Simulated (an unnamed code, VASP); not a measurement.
## Sr (fcc) in two plane-wave programs

One calculation is typed for both programs; each brings its own data sets. How far apart do they land? The cell is taken from a series of runs on this material, whose earlier steps may have relaxed, scaled, displaced or heated it; both programs get it as it stands.

Method: plane waves, with VASP 6.6.1 beside it; HSE06, in the unnamed code.

## 1. Set-up

Symmetry: Fm-3m, No. 225, cubic system. The conventional cell has a = 6.029 Å, b = 6.029 Å, c = 6.029 Å, α = 90.00°, β = 90.00°, γ = 90.00°. Sr has 12 Sr at 4.26 Å nearest.

## 2. The unnamed code: single point, HSE06

The unnamed code runs on its default PAW (the set named soft_2) files.

With cell and atoms fixed, the geometry can't cause a difference; cores, projectors, grids and the points listed under the comparison can.

Input file input.yaml:

```yaml
crystal:
  lattice:
    - [0.0, 3.0143010691, 3.0143010691]
    - [3.0143010691, 0.0, 3.0143010691]
    - [3.0143010691, 3.0143010691, 0.0]
  atoms:
    - { symbol: Sr, position: [0.0, 0.0, 0.0] }
basis:
  ecutwfc: 420
  xc_grid: 2
hamiltonian:
  xc: hse06
kpoints:
  mp_grid: { grid: [7, 7, 7] }
scf:
  occupations: { method: fermi_dirac, width: 0.05 }
  max_iter: 150
output:
  forces: true
  stress: true
checkpoint:
  write: "../hse06.run"
  compress: false
  write_wavefunctions: false
  write_every: 100000
```

The run is started by

```bash
dft run input.yaml --threads 4 --pin off --max-ram 9420MiB --backend cpu --events-out ev --progress --plain --runs-dir out
```

Numbers of over 12 decimals in the logs are rounded to 6 here.

Log:

```text
Warning: output.stress: scf.convergence.dr2_threshold = 1e-7 eV (the SCF's general default) is looser than the 1e-10 eV advised for a printed stress (1e-10 eV for each atom of the cell: 1). What an SCF threshold leaves in a stress goes as its square root, and in the free energy as the threshold itself, and one threshold admits the most on a small cell: [figures from the program's tests cut] Set scf.convergence.dr2_threshold to 1e-10 eV or tighter. The threshold is an SCF's pass mark: one that does not reach it within its budget of iterations ends unconverged, or closes short of it on a stop that the run arms, and scf.convergence.dr2_threshold's page says what that costs each kind of run
Warning: output.stress: scf.exx.energy_threshold = 1e-6 eV is looser than the 1e-8 eV advised for a stress under a hybrid functional (1e-8 eV for each atom of the cell: 1). Every SCF of the exchange loop can meet its threshold on dr2 while the loop round them stops early: no threshold on dr2 bounds what that leaves in the stress. Set scf.exx.energy_threshold to 1e-8 eV or tighter. The threshold is the loop's pass mark: a loop that does not reach it within its budget of cycles ends unconverged, and scf.exx.energy_threshold's page has the law
Engine: dft, aarch64-unknown-linux-gnu
Pseudopotentials: kind: paw
Pseudopotential: Sr, paw, valence charge 10, recommended cutoff 420 eV (normal), Sr.paw
Functional definition: HSE06
  parameter a = 0.25
  parameter omega = 0.11/bohr
  exchange = pbe_x - a*pbe_x_sr(omega) + a*exact_x_sr(omega)
  correlation = pbe_c
Crystal: 1 atoms, lattice volume = 54.776 Å³
Basis set: ecut = 420 eV, 1067 PW (Γ), exchange–correlation on 60×60×60 points (8 copies of the dense FFT grid, shifted against one another)
Bands: 9, of which v1, the nominal top of the filled ones, is band 5 counted from 1 (4 counted from 0)
Symmetry: 48 space group operations
Space group: Fm-3m (ITA 225), of the structure as read, at distance tolerance 3.8e-5 Å
k-points: 20 of 343
Non-local potential: Sr, projectors of the file, l = 0: 3, l = 1: 2, l = 2: 2
PAW form: soft (Blöchl's): semilocal exchange-correlation on the pseudo side does not see the compensation charge
PAW frozen core: Sr, regenerated for the run's functional, and the local potential with it (the file was generated under x = pbe(κ = 0.804, μ = 0.219515), c = pbe(β = 0.066725))
PAW one-centre angular grid: Sr, 110 points (default); XC on 64 Gauss nodes
Initial density: superposition of atomic densities (neutral atoms: chi_scale 0, normalization atom), corrected by the library's trained network
Initial wavefunctions: pseudopotential atomic-orbital guess
Functional: x = pbe(κ = 0.804, μ = 0.219515), c = pbe(β = 0.066725), warm-up for x = pbe(κ = 0.804, μ = 0.219515) + 0.25 (exact − pbe) at short range (hse, ω = 0.207870 Å⁻¹), c = pbe(β = 0.066725); HSE06 as pw.x's `hse` composes it (authors' and Libxc's form: `xc: wpbeh`)
SCF iter   1: F=—  HF=-3544.229973 eV  |F-HF|=—  |Δ(HF+E_count)|=         —  Δρ=1.39e-3  dr2=1.40e-3  ethr=1.77e-3  ⟨swp⟩=10.2  Hψ=1024  notcnv=0
preconditioner: auto → none  [insulator: Δε(μ)=0.243 eV  Ē_g=3.556 eV  σ=0.050 eV  W_gap=0.51  n_scr=8 (ndim 8)  ℏωp=7.1 eV  f_vac=0.000  D(μ)=1.82/eV (n_scr^D=14)]
SCF iter   2: F=—  HF=-3544.229950 eV  |F-HF|=—  |Δ(HF+E_count)|=   2.28e-5  Δρ=5.32e-4  dr2=2.01e-4  ethr=1.40e-5  ⟨swp⟩=3.1  Hψ=434  notcnv=0  defer=1
iter 3 solved again at ethr=3.01e-8 eV; its pass at ethr=2.01e-6 eV (dr2=3.01e-6 eV) is discarded
SCF iter   3: F=—  HF=-3544.229981 eV  |F-HF|=—  |Δ(HF+E_count)|=   3.17e-5  Δρ=6.49e-5  dr2=3.19e-6  ethr=3.01e-8  ⟨swp⟩=3.8  Hψ=717  notcnv=0  defer=1
SCF iter   4: F=—  HF=-3544.229983 eV  |F-HF|=—  |Δ(HF+E_count)|=   1.37e-6  Δρ=1.17e-5  dr2=5.41e-8  ethr=3.01e-8  ⟨swp⟩=2.4  Hψ=299  notcnv=0  defer=1
SCF iter   5: F=—  HF=-3544.229983 eV  |F-HF|=—  |Δ(HF+E_count)|=   4.17e-9  Δρ=3.34e-6  dr2=3.35e-9  ethr=5.41e-10  ⟨swp⟩=3.4  Hψ=396  notcnv=0
SCF iter   6: F=-3544.229983 eV  HF=-3544.229983 eV  |F-HF|=1.14e-10  |Δ(HF+E_count)|=  5.37e-10  Δρ=6.67e-7  dr2=1.96e-10  ethr=3.35e-11  ⟨swp⟩=3.1  Hψ=401  notcnv=0
SCF 1 converged in 6 iterations: F = -3544.229983 eV  dr2 = 1.96e-10
  greatest PAW one-centre occupation: 0.988 electrons in one spin orbital (limit 2), on the Sr atom at site 0 (counted from 0), in its partial waves of l = 0
Initial density: handed on by an earlier stage of this run
Initial wavefunctions: those handed on with the density
Functional: x = pbe(κ = 0.804, μ = 0.219515) + 0.25 (exact − pbe) at short range (hse, ω = 0.207870 Å⁻¹), c = pbe(β = 0.066725); HSE06 as pw.x's `hse` composes it (authors' and Libxc's form: `xc: wpbeh`)
Exchange kernel: α = 0.2500, screened, ω = 0.2079 Å⁻¹, Wigner–Seitz truncation, v(0) = 1046.9262 eV·Å³, q-mesh 7×7×7, nearest image of the exchange supercell L = 29.84 Å, pair-density grid 15×15×15, without the augmentation charges, whose exchange is taken in its separable form by FFT convolution over the k-point mesh (sized by the pseudopotential files, 24×24×24 at the most), smooth part of the exact exchange by density-matrix convolution
Frozen-core exchange: fock
iter 1 solved again at ethr=2.33e-5 eV; its pass at ethr=1.00e-1 eV (dr2=2.33e-3 eV) is discarded
SCF iter   1: F=—  HF=-3546.776980 eV  |F-HF|=—  |Δ(HF+E_count)|=         —  Δρ=1.67e-3  dr2=2.59e-3  ethr=2.33e-5  ⟨swp⟩=5.0  Hψ=969  notcnv=0
preconditioner: auto → none  [metal: Δε(μ)=0.055 eV  Ē_g=4.147 eV  σ=0.050 eV  W_gap=0.27  n_scr=8 (ndim 8)  ℏωp=7.1 eV  f_vac=0.000  D(μ)=1.46/eV (n_scr^D=14)]
SCF iter   2: F=—  HF=-3546.776261 eV  |F-HF|=—  |Δ(HF+E_count)|=   7.19e-4  Δρ=8.18e-4  dr2=9.31e-4  ethr=2.33e-5  ⟨swp⟩=2.1  Hψ=286  notcnv=0
SCF iter   3: F=—  HF=-3546.779657 eV  |F-HF|=—  |Δ(HF+E_count)|=   3.40e-3  Δρ=4.24e-4  dr2=1.75e-4  ethr=3.89e-6  ⟨swp⟩=3.5  Hψ=395  notcnv=0
SCF iter   4: F=—  HF=-3546.779616 eV  |F-HF|=—  |Δ(HF+E_count)|=   4.16e-5  Δρ=3.75e-5  dr2=1.78e-5  ethr=1.44e-6  ⟨swp⟩=2.6  Hψ=300  notcnv=0
SCF iter   5: F=—  HF=-3546.779715 eV  |F-HF|=—  |Δ(HF+E_count)|=   9.95e-5  Δρ=6.82e-5  dr2=5.60e-6  ethr=8.41e-9  ⟨swp⟩=4.6  Hψ=569  notcnv=0
SCF iter   6: F=-3546.779714 eV  HF=-3546.779713 eV  |F-HF|=1.51e-8  |Δ(HF+E_count)|=   1.55e-6  Δρ=9.43e-6  dr2=7.80e-7  ethr=8.41e-9  ⟨swp⟩=3.2  Hψ=312  notcnv=0
SCF 2 stopped early in 6 iterations: F = -3546.779714 eV  dr2 = 7.80e-7
  greatest PAW one-centre occupation: 0.989 electrons in one spin orbital (limit 2), on the Sr atom at site 0 (counted from 0), in its partial waves of l = 0
hybrid outer 1: dexx = +4.211e-3 eV, tail = 4.29e-6 eV
Exchange kernel: α = 0.2500, screened, ω = 0.2079 Å⁻¹, Wigner–Seitz truncation, v(0) = 1046.9262 eV·Å³, q-mesh 7×7×7, nearest image of the exchange supercell L = 29.84 Å, pair-density grid 15×15×15, without the augmentation charges, whose exchange is taken in its separable form by FFT convolution over the k-point mesh (sized by the pseudopotential files, 24×24×24 at the most), smooth part of the exact exchange by density-matrix convolution
Frozen-core exchange: fock
SCF iter   1: F=—  HF=-3546.779744 eV  |F-HF|=—  |Δ(HF+E_count)|=         —  Δρ=3.17e-5  dr2=5.75e-7  ethr=2.15e-7  ⟨swp⟩=4.6  Hψ=517  notcnv=0
preconditioner: auto → none  [metal: Δε(μ)=0.071 eV  Ē_g=4.151 eV  σ=0.050 eV  W_gap=0.34  n_scr=8 (ndim 8)  ℏωp=7.1 eV  f_vac=0.000  D(μ)=1.37/eV (n_scr^D=14)]
SCF iter   2: F=—  HF=-3546.779744 eV  |F-HF|=—  |Δ(HF+E_count)|=   9.80e-8  Δρ=1.29e-5  dr2=1.09e-7  ethr=4.10e-9  ⟨swp⟩=2.9  Hψ=304  notcnv=0
SCF iter   3: F=—  HF=-3546.779744 eV  |F-HF|=—  |Δ(HF+E_count)|=   3.04e-7  Δρ=5.84e-6  dr2=4.45e-8  ethr=2.51e-10  ⟨swp⟩=3.9  Hψ=432  notcnv=0  defer=1
SCF iter   4: F=-3546.779744 eV  HF=-3546.779744 eV  |F-HF|=1.29e-9  |Δ(HF+E_count)|=   2.03e-8  Δρ=1.93e-6  dr2=4.50e-9  ethr=2.51e-10  ⟨swp⟩=2.5  Hψ=303  notcnv=0  defer=1
SCF 3 converged in 4 iterations: F = -3546.779744 eV  dr2 = 4.50e-9
  Residual-converged pass: ⟨swp⟩=3.8  Hψ=376  notcnv=0  max |occ|·‖R‖ = 2.4e-6 eV (tolerance 2.4e-6 eV)  dr2=4.58e-9  dr2_onsite=4.45e-11  max |Δocc| = 4.9e-11
hybrid outer 2: dexx = +5.092e-7 eV, tail = 1.09e-8 eV, Δε = 1.39e-3 eV (about 6.84e-5 eV left of the loop's levels)
hybrid SCF converged: 2 outer / 10 inner (+6 warm-up), last move |dexx| = 5.09e-7 eV, tail = 1.09e-8 eV
Stability not checked: this state was not tested for a lower state beside it, because the functional holds exact exchange (a hybrid, or Hartree-Fock), whose exchange loop this test does not read (fock_operator; see scf.lower_state_search)
Free energy (F): -3546.779744 eV
Frozen-core exchange: fock
Harris-Foulkes:  -3546.779744 eV  (|F-HF|=1.29e-9)
Internal energy: -3546.769302 eV  (E = F + TS)
E sigma→0 (E₀):  -3546.774523 eV
Entropy (-TS):   -0.010442 eV (-10.442 meV/atom)
Fermi energy:    5.168299 eV
--- Per-component energies (eV) ---
  E_band       = -151.909146
  E_kinetic    = 241.387550
  E_local      = -768.223193  (includes V_loc(G=0)·N_el)
  E_nonlocal   = 202.472379
  E_hartree    = 193.932065
  E_xc         = -136.832063
  E_vxc        = -127.021493  (∫ρ·V_xc dr)
  E_exx        = -22.504548  (= α·E_x^exact, valence–valence)
  E_paw        = -2709.069800  (= ΣΔE_a)
  E_vpaw       = -43.379422  (= ΣTr[D̂ρ^β])
  E_aug_tail   = -0.000001  (compensation charges beyond the density's cutoff)
  E_ewald      = -547.559674
  E_core_change = -0.372015  (= ΣΔE_core)
  E_smearing   = -0.010442  (= −TS)
  E_closure    = -0.000001  (closes the sum)
  Σ components = -3546.779744   (vs F -3546.779744, Δ=4.55e-13)
--- Forces (eV/Å), atoms counted from 1 ---
  atom   1  Sr    -0.00000000    -0.00000000     0.00000000
  max |Σ_I F_I| component: 1.56e-31 eV/Å
--- Stress (GPa, compression-positive) ---
        0.600819       0.000000       0.000000
        0.000000       0.600819       0.000000
       -0.000000       0.000000       0.600819
  P = ⅓ Tr σ = 0.6008 GPa (6.008 kbar)
--- Band table (eV; the first three rows and the last of 20) ---
  k-point 0: bands = ["-34.3951", "-14.9981", "-14.9981", "-14.9981", "0.8103", "8.0803", "8.0803"]
  k-point 1: bands = ["-34.3922", "-15.0403", "-15.0034", "-15.0034", "1.1892", "7.5378", "8.2127"]
  k-point 2: bands = ["-34.3857", "-15.1327", "-15.0155", "-15.0155", "2.2305", "6.5160", "8.1645"]
  k-point 19: bands = ["-34.3752", "-15.1442", "-15.1325", "-15.0667", "5.2069", "5.7561", "6.0552"]
  guard bands above this table: 2 of the run's 9 bands. The solve was not asked for them (output.publish_guard_bands: true or output.eigenvalues: true publishes all)
```

Wall time 42 s (4 threads of Arm Neoverse V2, overloaded host).

The run ends at a pressure of 0.60 GPa.

## 3. VASP: single point, HSE06

The same cell, functional, mesh and smearing now go to VASP, with its own data sets.

Lines of VASP's logs that name or quote its potential files are left out.

The run reads the wave functions of an earlier VASP run, which isn't shown here.

Input file INCAR:

```
SYSTEM = Sr
PREC = Accurate
ENCUT = 400
EDIFF = 1E-06
NELM = 100
ISMEAR = -1
SIGMA = 0.05
LREAL = .FALSE.
ALGO = Normal
LHFCALC = .TRUE.
AEXX = 0.25
GGA = PE
HFSCREEN = 0.208
LASPH = .TRUE.
NBANDS = 11
PRECFOCK = Fast
LORBIT = 11
LWAVE = .FALSE.
LCHARG = .FALSE.
KPAR = 8
ISIF = 2
```

Input file POSCAR:

```
Sr
1.0
    0.0000000000      3.0143010691      3.0143010691
    3.0143010691      0.0000000000      3.0143010691
    3.0143010691      3.0143010691      0.0000000000
Sr
1
Direct
    0.0000000000      0.0000000000      0.0000000000
```

Input file KPOINTS:

```
Automatic mesh
0
Gamma
7 7 7
0 0 0
```

PAW data sets: Sr_sv (PBE family, release 64).

The run is started by

```bash
mpirun -np 8 vasp_std
```

Log:

```text
[banner, memory and clock lines left out]
running    8 mpi-ranks, on    1 nodes
 distrk:  each k-point on    1 cores,    8 groups
 distr:  one band on    1 cores,    1 groups

 POSCAR found type information on POSCAR Sr
 POSCAR found :  1 types and       1 ions
|                                                                             |
|           W    W    AA    RRRRR   N    N  II  N    N   GGGG   !!!           |
|           W    W   A  A   R    R  NN   N  II  NN   N  G    G  !!!           |
|           W    W  A    A  R    R  N N  N  II  N N  N  G       !!!           |
|           W WW W  AAAAAA  RRRRR   N  N N  II  N  N N  G  GGG   !            |
|           WW  WW  A    A  R   R   N   NN  II  N   NN  G    G                |
|           W    W  A    A  R    R  N    N  II  N    N   GGGG   !!!           |
|                                                                             |
|     For optimal performance we recommend to set                             |
|       NCORE = 2 up to number-of-cores-per-socket                            |
|     NCORE specifies how many cores store one orbital (NPAR=cpu/NCORE).      |
|     This setting can greatly improve the performance of VASP for DFT.       |
|     The default, NCORE=1 might be grossly inefficient on modern             |
|     multi-core architectures or massively parallel machines. Do your        |
|     Unfortunately you need to use the default for GW and RPA                |
|     calculations (for HF NCORE is supported but not extensively tested      |
|     yet).                                                                   |
|                                                                             |

 LDA part: xc-table for (Slater+PW92), standard interpolation
 found WAVECAR, reading the header
 POSCAR, INCAR and KPOINTS ok, starting setup
 FFT: planning ... GRIDC
 FFT: planning ... GRID_SOFT
 FFT: planning ... GRID
 reading WAVECAR
 the WAVECAR file was read successfully
 initial charge from wavefunction
 entering main loop
       N       E                     dE             d eps       ncg     rms          rms(c)
DAV:   1    -0.160778693517E+01   -0.16078E+01   -0.16235E-01   493   0.238E+00    0.543E-01
DAV:   2    -0.161079938390E+01   -0.30124E-02   -0.55581E-03   546   0.375E-01    0.338E-01
DAV:   3    -0.161047736447E+01    0.32202E-03   -0.43548E-04   514   0.143E-01    0.226E-01
DAV:   4    -0.161028797306E+01    0.18939E-03   -0.16456E-04   493   0.890E-02    0.134E-01
DAV:   5    -0.161022351203E+01    0.64461E-04   -0.11667E-04   645   0.552E-02    0.796E-02
DAV:   6    -0.161020533506E+01    0.18177E-04   -0.35044E-05   548   0.280E-02    0.479E-02
DAV:   7    -0.161020070581E+01    0.46293E-05   -0.17746E-05   647   0.184E-02    0.289E-02
DAV:   8    -0.161019982264E+01    0.88317E-06   -0.46170E-06   555   0.859E-03
   1 F= -.16101998E+01 E0= -.16049401E+01  d E =-.105195E-01
```

Hardware: 8 MPI ranks of AMD EPYC 9R45 (Zen 5), shared host.

Parts of OUTCAR (step 3):

```text
ion  position               nearest neighbor table
   1  0.000  0.000  0.000-

  LATTYP: Found a face centered cubic cell.
 ALAT       =     6.0286021382

 Subroutine GETGRP returns: Found 48 space group operations
 (whereof 48 operations were pure point group operations)

The static configuration has the point symmetry O_h .

 Found     20 irreducible k-points:

   k-points           NKPTS =     20   k-points in BZ     NKDIM =    343   number of bands    NBANDS=     11

   dimension x,y,z NGX =    28 NGY =   28 NGZ =   28
   dimension x,y,z NGXF=    56 NGYF=   56 NGZF=   56

   ENCUT  =  400.0 eV  29.40 Ry    5.42 a.u.   6.95  6.95  6.95*2*pi/ulx,y,z

   NELECT =      10.0000    total number of electrons

 k-points in reciprocal lattice and weights: Automatic mesh
   0.00000000  0.00000000  0.00000000       0.003
   0.14285714  0.00000000  0.00000000       0.023
   0.28571429  0.00000000  0.00000000       0.023
   0.42857143  0.00000000  0.00000000       0.023
   0.14285714  0.14285714  0.00000000       0.017
   0.28571429  0.14285714  0.00000000       0.070
   0.42857143  0.14285714  0.00000000       0.070
  -0.42857143  0.14285714  0.00000000       0.070
  -0.28571429  0.14285714  0.00000000       0.070
[...]
-0.42857143  0.42857143  0.14285714       0.070
  -0.28571429  0.42857143  0.14285714       0.070

  exchange ACFDT corr.  =         0.00000000  see jH, gK, PRB 81, 115126

 average (electrostatic) potential at core
       1 -36.6603

 E-fermi :   1.6657

 k-point     1 :       0.0000    0.0000    0.0000
  band No.  band energies     occupation
      1     -37.9739      2.00000
      2     -18.5603      2.00000
      3     -18.5603      2.00000
      4     -18.5603      2.00000
      5      -2.6906      2.00000
      6       4.5690      0.00000
      7       4.5690      0.00000
      8       4.5690      0.00000
      9       6.1524      0.00000
     10       6.1524      0.00000
    ...

 k-point     2 :       0.1429    0.0000    0.0000
  band No.  band energies     occupation
      1     -37.9710      2.00000
      2     -18.6022      2.00000
      3     -18.5656      2.00000
      4     -18.5656      2.00000
      5      -2.3118      2.00000
      6       4.0319      0.00000
      7       4.7022      0.00000
      8       4.7022      0.00000
      9       5.9713      0.00000
     10       5.9713      0.00000
    ...

 k-point     3 :       0.2857    0.0000    0.0000
  band No.  band energies     occupation
      1     -37.9645      2.00000
      2     -18.6936      2.00000
      3     -18.5776      2.00000
      4     -18.5776      2.00000
      5      -1.2707      2.00000
      6       3.0139      0.00000
      7       4.6543      0.00000
      8       4.6543      0.00000
      9       6.2322      0.00000
     10       6.2322      0.00000
    ...

  Total        0.1876993      0.1876993      0.1876993     -0.0000000     -0.0000000     -0.0000000
  in kB        5.4901403      5.4901403      5.4901403     -0.0000000     -0.0000000     -0.0000000
  external PRESSURE =       5.4901403 kB  Pullay stress =       0.0000000 kB

  energy-cutoff  :      400.00
  volume of cell :       54.78
      direct lattice vectors                 reciprocal lattice vectors
     0.000000000  3.014301069  3.014301069    -0.165875932  0.165875932  0.165875932
     3.014301069  0.000000000  3.014301069     0.165875932 -0.165875932  0.165875932
     3.014301069  3.014301069  0.000000000     0.165875932  0.165875932 -0.165875932

 POSITION                                       TOTAL-FORCE (eV/Angst)
 -----------------------------------------------------------------------------------
      0.00000      0.00000      0.00000         0.000000      0.000000     -0.000000
 -----------------------------------------------------------------------------------
    total drift:                                0.000000     -0.000000      0.000000

  FREE ENERGIE OF THE ION-ELECTRON SYSTEM (eV)
  ---------------------------------------------------
  free  energy   TOTEN  =        -1.6101998226 eV

  energy  without entropy=       -1.5996803620  energy(sigma->0) =       -1.60494009

 total charge
# of ion       s       p       d       tot
------------------------------------------
    1        2.060   5.769   0.105   7.934

[... 3 further parts left out ...]
```

The k-mesh is coarse for a metal.

The run ends at a pressure of 0.55 GPa.

## 4. Side by side

Known differences besides the potentials themselves: exact exchange at q = 0 is treated differently, which shows on coarse meshes; VASP keeps PBE cores, the unnamed code makes them for the functional; the cutoff is 420 eV in the unnamed code and 400 eV in VASP; VASP takes a coarser grid for exact exchange (PRECFOCK = Fast). Total energies have different zeros and are not compared.

Both answers:

```csv
quantity,unnamed code,VASP,difference
pressure (GPa),0.60,0.55,+0.05
```

## 5. Summary of results

```yaml
difference_in_pressure_single_point_hse06: 0.052 GPa
```

**Reading.** The difference in pressure is 0.052 GPa (single point, HSE06), within the 1 GPa picked in this series as the mark of a large difference. Such differences can come from data sets, numerical settings and the points named under the comparisons, not from the functional's error against experiment.

[Lines on the potential files, build, host, timing and source positions are cut from VASP's logs without a mark.]

[Logs are printed without paths, hosts, clocks, repeated set-up lines and the standing remarks that a program may print on its own settings, such as how far it seeks lower states.]

[Hosts, paths, dates, database ids (printed as entryN), source tags and the programs' standing remarks are cut or masked in the printed files.]

[VASP runs that did not converge can be left out without a line of their own.]
